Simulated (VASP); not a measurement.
Write the native input for VASP 6.6.1 that does the following.

| Item | Value |
| --- | --- |
| Task | relaxation of cell and atoms |
| Functional | r2SCAN |
| Potentials or basis | VASP PAW PBE potentials, release 64 (Lu, As) |
| Cutoff | 600 eV |
| k mesh | 12 × 12 × 12 |
| Occupations | gaussian, width 0.1 eV |
| Spin | no spin polarisation |
| Dipole correction | no |
| Further INCAR settings | ALGO = Normal; EDIFF = 1e-07; IBRION = 2; EDIFFG = -0.005; NSW = 100; ISIF = 3 |

Crystal: LuAs.

```xyz
2
Lattice="0.0000 2.8382 2.8382 2.8382 0.0000 2.8382 2.8382 2.8382 0.0000" Properties=species:S:1:pos:R:3 pbc="T T T"
Lu    2.8382    2.8382    2.8382
As    0.0000    0.0000    0.0000
```

These files were run (other wordings do the same):

POSCAR

```
LuAs
1.0
    0.0000000000      2.8381907470      2.8381907470
    2.8381907470      0.0000000000      2.8381907470
    2.8381907470      2.8381907470      0.0000000000
Lu As
1 1
Direct
    0.5000000000      0.5000000000      0.5000000000
    0.0000000000      0.0000000000      0.0000000000
```

INCAR.step1

```
SYSTEM = LuAs
PREC     = Accurate       ! precision mode
ENCUT    = 600            ! plane-wave cutoff, eV
ISMEAR   = 0              ! smearing method
SIGMA    = 0.1            ! smearing width, eV
LREAL    = .FALSE.        ! projectors in reciprocal space
LASPH    = .TRUE.         ! aspherical terms in the spheres
NELM     = 60             ! most SCF steps
GGA      = PE             ! functional
ALGO     = Normal         ! electronic algorithm
EDIFF    = 1E-4           ! SCF threshold, eV
LWAVE    = .TRUE.         ! write WAVECAR
LCHARG   = .FALSE.        ! write CHGCAR
```

INCAR.step2

```
SYSTEM = LuAs
PREC     = Accurate       ! precision mode
ENCUT    = 600            ! plane-wave cutoff, eV
EDIFF    = 1E-7           ! SCF threshold, eV
ISMEAR   = 0              ! smearing method
SIGMA    = 0.1            ! smearing width, eV
LREAL    = .FALSE.        ! projectors in reciprocal space
LASPH    = .TRUE.         ! aspherical terms in the spheres
NELM     = 60             ! most SCF steps
ALGO     = Normal         ! electronic algorithm
ISIF     = 3              ! what is computed and relaxed
LWAVE    = .FALSE.        ! write WAVECAR
LCHARG   = .FALSE.        ! write CHGCAR
METAGGA  = R2SCAN         ! meta-GGA
LMIXTAU  = .TRUE.       
IBRION   = 2              ! ionic algorithm
NSW      = 100            ! ionic steps
EDIFFG   = -0.005         ! ionic threshold
ISTART   = 1
```

KPOINTS

```
Automatic mesh
0
G
  12 12 12
  0 0 0
```

Potentials or basis: VASP PAW PBE potentials, release 64 (Lu, As).

The run is started by

```bash
$ cat potpaw_PBE.64/Lu/POTCAR potpaw_PBE.64/As/POTCAR > POTCAR
$ cp INCAR.step1 INCAR
$ mpirun -np 1 vasp_std > vasp.out
$ cp INCAR.step2 INCAR
$ mpirun -np 1 vasp_std > vasp.out
```

It gave:

```yaml
Relaxed_volume: 22.98 Å³/atom
Relaxed_cell: a = 4.021 Å, b = 4.021 Å, c = 4.021 Å, α = 60.00°, β = 60.00°, γ = 60.00°
Space_group_after_relaxing_to_0.1_Å: Fm-3m (No. 225)
Energy_gained_by_relaxing: 0.3 meV/atom
Ionic_steps: 4
Pressure_after_relaxing: 0.0 GPa
Band_gap_on_the_k_mesh: zero (bands 15 and 16 overlap by 0.80 eV)
```

Caveat: the PAW data sets were made with another functional, which shifts forces and pressure a little; spin-orbit coupling is left out, which moves the levels of the heavy elements.

Run time: 13 min on 1 thread of Intel(R) Xeon(R) Platinum 8259CL CPU @ 2.50GHz (Skylake/Cascade Lake), with other jobs on the host, peak memory 0.27 GiB.
